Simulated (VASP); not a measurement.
A run of VASP 6.6.1:

File INCAR:

```
ALGO = Normal
EDIFF = 1E-7
EDIFFG = -0.01
ENCUT = 600
GGA = PE
IBRION = 2
ISIF = 3
ISMEAR = -1
LASPH = True
LCHARG = False
LREAL = False
LWAVE = False
NELM = 100
NSW = 80
PREC = Accurate
SIGMA = 0.1
```

File KPOINTS:

```
k-points
0
Gamma
  4 4 4
```

Contents of POSCAR:

```
KBa3
1.0
    7.2551500000      0.0000000000      0.0000000000
    3.6275750000      6.2831442083      0.0000000000
    3.6275750000      2.0943814028      5.9238051691
K Ba
1 3
Direct
    0.0000000000      0.0000000000      0.0000000000
    0.2500000000      0.2500000000      0.2500000000
    0.7500000000      0.7500000000      0.7500000000
    0.5000000000      0.5000000000      0.5000000000
```

Potentials or basis: VASP PAW PBE potentials, release 64 (K_sv, Ba_sv).

Run with:

```bash
$ cat potpaw_PBE.64/K_sv/POTCAR potpaw_PBE.64/Ba_sv/POTCAR > POTCAR
$ mpirun -np 1 vasp_std > vasp.out
```

Hardware: 1 thread of Intel(R) Xeon(R) Platinum 8488C (Sapphire Rapids), on a shared host.

Problem. How long does it take, and how much memory?

Solution. Run time: 2.2 min on 1 thread of Intel(R) Xeon(R) Platinum 8488C (Sapphire Rapids) (shared host), peak memory 0.53 GiB. Counts: scf iterations 29, k points 8, ion steps 2.
